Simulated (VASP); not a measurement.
# Y3Mg (I4/mmm) in VASP: a series of runs

Runs on Y3Mg. Level: PBEsol. Tasks: single point.

Everything below comes from runs of VASP 6.6.1. Logs are shortened: lines on timing, memory, paths and dates and some standing lists are left out, and cuts for length are marked.

**1. The cell of the first run**

The structure is tetragonal, space group I4/mmm (No. 139). The conventional cell has a = 4.956 Å, b = 4.956 Å, c = 9.793 Å, α = 90.00°, β = 90.00°, γ = 90.00°. Y (site symmetry 4/mmm) has 8 Y at 3.48 Å and 4 Mg at 3.50 Å within 4.6 Å. Within 4.6 Å of Y (site symmetry -4m2) lie 8 Y at 3.48 to 3.50 Å and 4 Mg at 3.48 Å. Within 4.6 Å of Mg (site symmetry 4/mmm) lie 12 Y at 3.48 to 3.50 Å.

**2. Single point, PBEsol**

The input, INCAR:

```
PREC     = Accurate       # precision mode
ENCUT    = 600            # plane-wave cutoff, eV
EDIFF    = 1E-6           # SCF threshold, eV
ISMEAR   = -1             # smearing method
SIGMA    = 0.01           # smearing width, eV
LREAL    = False          # projectors in reciprocal space
LASPH    = True           # aspherical terms in the spheres
NELM     = 120            # most SCF steps
ALGO     = Normal         # electronic algorithm
ISIF     = 2              # what is computed and relaxed
LWAVE    = False          # write WAVECAR
LCHARG   = True           # write CHGCAR
GGA      = PS             # functional
LELF     = True           # ELF
LVHAR    = True         
NBANDS   = 26             # bands
GGA_COMPAT= False
```

The input, KPOINTS:

```
Automatic mesh
0
Gamma
  2 2 2
```

The input, POSCAR:

```
Y3Mg
1.0
   -2.4781880000      2.4781880000      4.8962870000
    2.4781880000     -2.4781880000      4.8962870000
    2.4781880000      2.4781880000     -4.8962870000
Y Mg
3 1
Direct
    0.5000000000      0.5000000000      0.0000000000
    0.2500000000      0.7500000000      0.5000000000
    0.7500000000      0.2500000000      0.5000000000
    0.0000000000      0.0000000000      0.0000000000
```

Potentials or basis: VASP PAW PBE potentials, release 64 (Y_sv, Mg).

Command:

```bash
cat potpaw_PBE.64/Y_sv/POTCAR potpaw_PBE.64/Mg/POTCAR > POTCAR
mpirun -np 1 vasp_std > vasp.out
```

OUTCAR:

```text
PREC = Accurate
   ENCUT = 600
   EDIFF = 1E-6
   ISMEAR = -1
   LREAL = False
   LASPH = True
   NELM = 120
   ISIF = 2
   GGA = PS

 ion  position               nearest neighbor table
   1  0.500  0.500  0.000-   2 3.48   3 3.48   2 3.48   3 3.48   2 3.48   3 3.48   2 3.48   3 3.48
                             4 3.50   4 3.50   4 3.50   4 3.50
   2  0.250  0.750  0.500-   1 3.48   4 3.48   1 3.48   4 3.48   4 3.48   1 3.48   4 3.48   1 3.48
                             3 3.50   3 3.50   3 3.50   3 3.50
   3  0.750  0.250  0.500-   1 3.48   4 3.48   1 3.48   4 3.48   1 3.48   4 3.48   1 3.48   4 3.48
                             2 3.50   2 3.50   2 3.50   2 3.50
   4  0.000  0.000  0.000-   2 3.48   3 3.48   2 3.48   3 3.48   3 3.48   2 3.48   3 3.48   2 3.48
                             1 3.50   1 3.50   1 3.50   1 3.50

  LATTYP: Found a body centered tetragonal cell.
 ALAT       =     4.9563760000
 C/A-ratio  =     1.9757528485

  Lattice vectors:

 A1 = (  -2.4781880000,   2.4781880000,   4.8962870000)
 A2 = (   2.4781880000,  -2.4781880000,   4.8962870000)
 A3 = (   2.4781880000,   2.4781880000,  -4.8962870000)

Analysis of symmetry for initial positions (statically):
=====================================================================
 Subroutine PRICEL returns:
 Original cell was already a primitive cell.

 Routine SETGRP: Setting up the symmetry group for a
 body centered tetragonal supercell.

 Subroutine GETGRP returns: Found 16 space group operations
 (whereof 16 operations were pure point group operations)
 out of a pool of 16 trial point group operations.

The static configuration has the point symmetry D_4h.

Analysis of symmetry for dynamics (positions and initial velocities):
=====================================================================
 Subroutine PRICEL returns:
 Original cell was already a primitive cell.

 Routine SETGRP: Setting up the symmetry group for a
 body centered tetragonal supercell.

 Subroutine GETGRP returns: Found 16 space group operations
 (whereof 16 operations were pure point group operations)
 out of a pool of 16 trial point group operations.

The dynamic configuration has the point symmetry D_4h.

 Subroutine INISYM returns: Found 16 space group operations
 (whereof 16 operations are pure point group operations),
 and found     1 'primitive' translations

----------------------------------------------------------------------------------------

                                     Primitive cell

  volume of cell :     120.2805

  direct lattice vectors                    reciprocal lattice vectors
    -2.478188000  2.478188000  4.896287000     0.000000000  0.201760318  0.102118197
     2.478188000 -2.478188000  4.896287000     0.201760318  0.000000000  0.102118197
     2.478188000  2.478188000 -4.896287000     0.201760318  0.201760318  0.000000000

  length of vectors
     6.021333566  6.021333566  6.021333566     0.226131272  0.226131272  0.285332179

  position of ions in fractional coordinates (direct lattice)
     0.500000000  0.500000000  0.000000000
     0.250000000  0.750000000  0.500000000
     0.750000000  0.250000000  0.500000000
     0.000000000  0.000000000  0.000000000

  ion indices of the primitive-cell ions
   primitive index   ion index
                 1           1
                 2           2
                 3           3
                 4           4

----------------------------------------------------------------------------------------

 KPOINTS: Automatic mesh

Automatic generation of k-mesh.
 Grid dimensions read from file:
 generate k-points for:    2    2    2

 Generating k-lattice:

  Cartesian coordinates                     Fractional coordinates (reciprocal lattice)
     0.000000000  0.100880159  0.051059098     0.500000000  0.000000000 -0.000000000
     0.100880159  0.000000000  0.051059098     0.000000000  0.500000000 -0.000000000
     0.100880159  0.100880159  0.000000000     0.000000000  0.000000000  0.500000000

  Length of vectors
     0.113065636  0.113065636  0.142666089

  Shift w.r.t. Gamma in fractional coordinates (k-lattice)
     0.000000000  0.000000000  0.000000000

 Subroutine IBZKPT returns following result:
 ===========================================

 Found      4 irreducible k-points:

 Following reciprocal coordinates:
            Coordinates               Weight
  0.000000  0.000000  0.000000      1.000000
  0.500000  0.000000 -0.000000      4.000000
  0.500000  0.500000 -0.000000      2.000000
  0.500000  0.500000  0.500000      1.000000
   k-points           NKPTS =      4   k-points in BZ     NKDIM =      4   number of bands    NBANDS=     26
   number of dos      NEDOS =    301   number of ions     NIONS =      4
   total plane-waves  NPLWV = 110592
   dimension x,y,z NGX =    48 NGY =   48 NGZ =   48
   dimension x,y,z NGXF=    96 NGYF=   96 NGZF=   96
   ions per type =               3   1
   NGX,Y,Z   is equivalent  to a cutoff of  13.25, 13.25, 13.25 a.u.
   NGXF,Y,Z  is equivalent  to a cutoff of  26.51, 26.51, 26.51 a.u.
 SYSTEM =  unknown system
   PREC   = accura    normal or accurate (medium, high low for compatibility)
   ISTART =      0    job   : 0-new  1-cont  2-samecut
   ICHARG =      2    charge: 1-file 2-atom 10-const
   ISPIN  =      1    spin polarized calculation?
   LNONCOLLINEAR =      F non collinear calculations
   LSORBIT =      F    spin-orbit coupling
   LASPH  =      T    aspherical Exc in radial PAW
   ENCUT  =  600.0 eV  44.10 Ry    6.64 a.u.  12.03 12.03 12.03*2*pi/ulx,y,z
   NELM   =    120;   NELMIN=  2; NELMDL= -5     # of ELM steps
   EDIFF  = 0.1E-05   stopping-criterion for ELM
   LREAL  =      F    real-space projection
   EDIFFG = 0.1E-04   stopping-criterion for IOM
   NSW    =      0    number of steps for IOM
   IBRION =     -1    ionic relax: 0-MD 1-quasi-New 2-CG
   NFREE  =      0    steps in history (QN), initial steepest desc. (CG)
   ISIF   =      2    stress and relaxation
   ISYM   =      2    0-nonsym 1-usesym 2-fastsym
   POTIM  = 0.5000    time-step for ionic-motion
   TEBEG  =    0.0;   TEEND  =   0.0 temperature during run
   PSTRESS=    0.0 pullay stress
   NELECT =      35.0000    total number of electrons
   NUPDOWN=      -1.0000    fix difference up-down
   EMIN   =  10.00;   EMAX   =-10.00  energy-range for DOS
   EFERMI =   0.00;   METHOD = LEGACY
   ISMEAR =    -1;   SIGMA  =   0.01  broadening in eV -4-tet -1-fermi 0-gaus
   EFERMI_NEDOS =   21; number of points for ismear=-14 and -15
   IALGO  =     38    algorithm
   IMIX   =      4    mixing-type and parameters
     AMIX     =   0.40;   BMIX     =  1.00
     AMIX_MAG =   1.60;   BMIX_MAG =  1.00
  volume/ion in A,a.u.               =      30.07       202.92
  Fermi-wavevector in a.u.,A,eV,Ry     =   1.084840  2.050051 16.012398  1.176878
  Thomas-Fermi vector in A             =   2.220940
   LORBIT       =      0    0 simple, 1 ext, 2 COOP (PROOUT), +10 PAW based schemes
   GGA     = PS    functional components
   LHFCALC =     F    Hartree Fock is set to
   AEXX    =    0.0000 exact exchange contribution
   IVDW    =     0    specifies the selected vdW correction
   LEPSILON=     F    determine dielectric tensor
   LRPA    =     F    only Hartree local field effects (RPA)
 non-spin polarized calculation
  energy-cutoff  :      600.00
  volume of cell :      120.28
 maximum number of plane-waves:      4016
   NGX = 25   NGY = 25   NGZ = 25

 number of electron      34.9999999 magnetization

 Free energy of the ion-electron system (eV)
  ---------------------------------------------------
  ext. energy  EPLUGINS =         0.00000000
  ---------------------------------------------------
  free energy    TOTEN  =       -21.89828700 eV

  energy without entropy =      -21.88982161  energy(sigma->0) =      -21.89405430

 E-fermi :   2.6802     XC(G=0):  -9.3634

 val. band max:        2.6783350604   @ k =   0.5000   0.0000  -0.0000
 cond. band min:       2.8251135397   @ k =   0.5000   0.5000  -0.0000
 fundamental gap:      0.1467784793
 Fermi energy:         2.6801600074

 k-point     1 :       0.0000    0.0000    0.0000
  band No.  band energies     occupation
      1     -39.7331      2.00000
      2     -39.6595      2.00000
      3     -39.5923      2.00000
      4     -19.9263      2.00000
      5     -19.8991      2.00000
      6     -19.8991      2.00000
[... 18 lines left out ...]
     25       5.8380      0.00000
     26       6.2531      0.00000

 k-point     2 :       0.5000    0.0000   -0.0000
  band No.  band energies     occupation
      1     -39.6941      2.00000
      2     -39.6885      2.00000
      3     -39.6021      2.00000
      4     -19.8955      2.00000
      5     -19.8224      2.00000
      6     -19.8221      2.00000
[... 18 lines left out ...]
     25       5.7248      0.00000
     26       5.9026      0.00000

 k-point     3 :       0.5000    0.5000   -0.0000
  band No.  band energies     occupation
      1     -39.6884      2.00000
      2     -39.6881      2.00000
      3     -39.6075      2.00000
      4     -20.0579      2.00000
      5     -19.9501      2.00000
      6     -19.8872      2.00000
[... 18 lines left out ...]
     25       5.4606      0.00000
     26       5.8649      0.00000

 k-point     4 :       0.5000    0.5000    0.5000
  band No.  band energies     occupation
      1     -39.7175      2.00000
      2     -39.6597      2.00000
      3     -39.6080      2.00000
      4     -19.9710      2.00000
      5     -19.9710      2.00000
      6     -19.7381      2.00000
[... 18 lines left out ...]
     25       5.9010      0.00000
     26       5.9926      0.00000

------------------------ aborting loop because EDIFF is reached ----------------------------------------

  FORCE on cell =-STRESS in cart. coord.  units (eV):
  Direction    XX          YY          ZZ          XY          YZ          ZX
  --------------------------------------------------------------------------------------
  -------------------------------------------------------------------------------------
  Total       -2.8092088     -2.8092088     -0.7217665      0.0000000     -0.0000000      0.0000000
  in kB      -37.4196094    -37.4196094     -9.6141739      0.0000000     -0.0000000      0.0000000
  external PRESSURE =     -28.1511309 kB  Pullay stress =       0.0000000 kB

 VOLUME and BASIS-vectors are now :
 -----------------------------------------------------------------------------
  energy-cutoff  :      600.00
  volume of cell :      120.28
      direct lattice vectors                 reciprocal lattice vectors
    -2.478188000  2.478188000  4.896287000     0.000000000  0.201760318  0.102118197
     2.478188000 -2.478188000  4.896287000     0.201760318  0.000000000  0.102118197
     2.478188000  2.478188000 -4.896287000     0.201760318  0.201760318  0.000000000

 POSITION                                       TOTAL-FORCE (eV/Angst)
 -----------------------------------------------------------------------------------
      0.00000      0.00000      4.89629        -0.000000      0.000000      0.000000
      2.47819     -0.00000      2.44814         0.000000      0.000000     -0.000000
     -0.00000      2.47819      2.44814         0.000000     -0.000000      0.000000
      0.00000      0.00000      0.00000        -0.000000      0.000000      0.000000
 -----------------------------------------------------------------------------------
    total drift:                                0.000000     -0.000000      0.000000

  FREE ENERGIE OF THE ION-ELECTRON SYSTEM (eV)
  ---------------------------------------------------
  free  energy   TOTEN  =       -21.8982870018 eV

  energy  without entropy=      -21.8898216069  energy(sigma->0) =      -21.89405430
```

Run time: 60 s. Hardware: 1 thread of Intel Xeon 8481C, shared host; peak memory 0.33 GiB.

Results:

```
Free energy            : -21.8983 eV
Pressure               : -2.8 GPa
Band gap on the k mesh : zero (an odd number of electrons rules out a gap without spin polarisation)
```

Stress tensor (GPa, compression positive):
```
-3.74  0.00  0.00
 0.00 -3.74  0.00
 0.00  0.00 -0.96
```

Caveat: the k points lie up to 0.71 Å⁻¹ apart, too coarse for converged energies and pressures of a metal; the PAW data sets were made with another functional, which shifts forces and pressure a little.

**3. Single point, PBEsol**

The input, INCAR:

```
ALGO     = Normal         # electronic algorithm
EDIFF    = 1E-6           # SCF threshold, eV
ENCUT    = 600            # plane-wave cutoff, eV
GGA      = PS             # functional
GGA_COMPAT= F            
ISIF     = 2              # what is computed and relaxed
ISMEAR   = -1             # smearing method
LASPH    = T              # aspherical terms in the spheres
LCHARG   = F              # write CHGCAR
LREAL    = F              # projectors in reciprocal space
LWAVE    = F              # write WAVECAR
NBANDS   = 26             # bands
NELM     = 120            # most SCF steps
PREC     = Accurate       # precision mode
SIGMA    = 0.01           # smearing width, eV
```

The input, KPOINTS:

```
k-points
0
Gamma
  3 3 3
```

POSCAR is that of step 2.

Potentials or basis: VASP PAW PBE potentials, release 64 (Y_sv, Mg).

Command:

```bash
cat potpaw_PBE.64/Y_sv/POTCAR potpaw_PBE.64/Mg/POTCAR > POTCAR
mpirun -np 1 vasp_std > vasp.out
```

Run time: 56 s. Hardware: 1 thread of Intel Xeon 8481C, shared host; peak memory 0.34 GiB.

Results (log left out):

```
Free energy            : -21.9918 eV
Pressure               : -1.7 GPa
Band gap on the k mesh : zero (an odd number of electrons rules out a gap without spin polarisation)
```

Stress tensor (GPa, compression positive):
```
-1.51  0.00  0.00
 0.00 -1.51  0.00
 0.00  0.00 -2.04
```

Levels at points of the mesh, in eV from the Fermi level:
```tsv
k point	band 13	band 14	band 15	band 16	band 17	band 18	band 19	band 20	band 21	band 22
(0.00, 0.00, 0.00)	-5.07	-1.42	-1.01	-0.34	-0.15	-0.15	0.45	0.93	0.93	1.87
```

Caveat: the k points lie up to 0.47 Å⁻¹ apart, too coarse for converged energies and pressures of a metal; the PAW data sets were made with another functional, which shifts forces and pressure a little.

The gap in the log of VASP goes by the Fermi energy; the results here count the filled bands.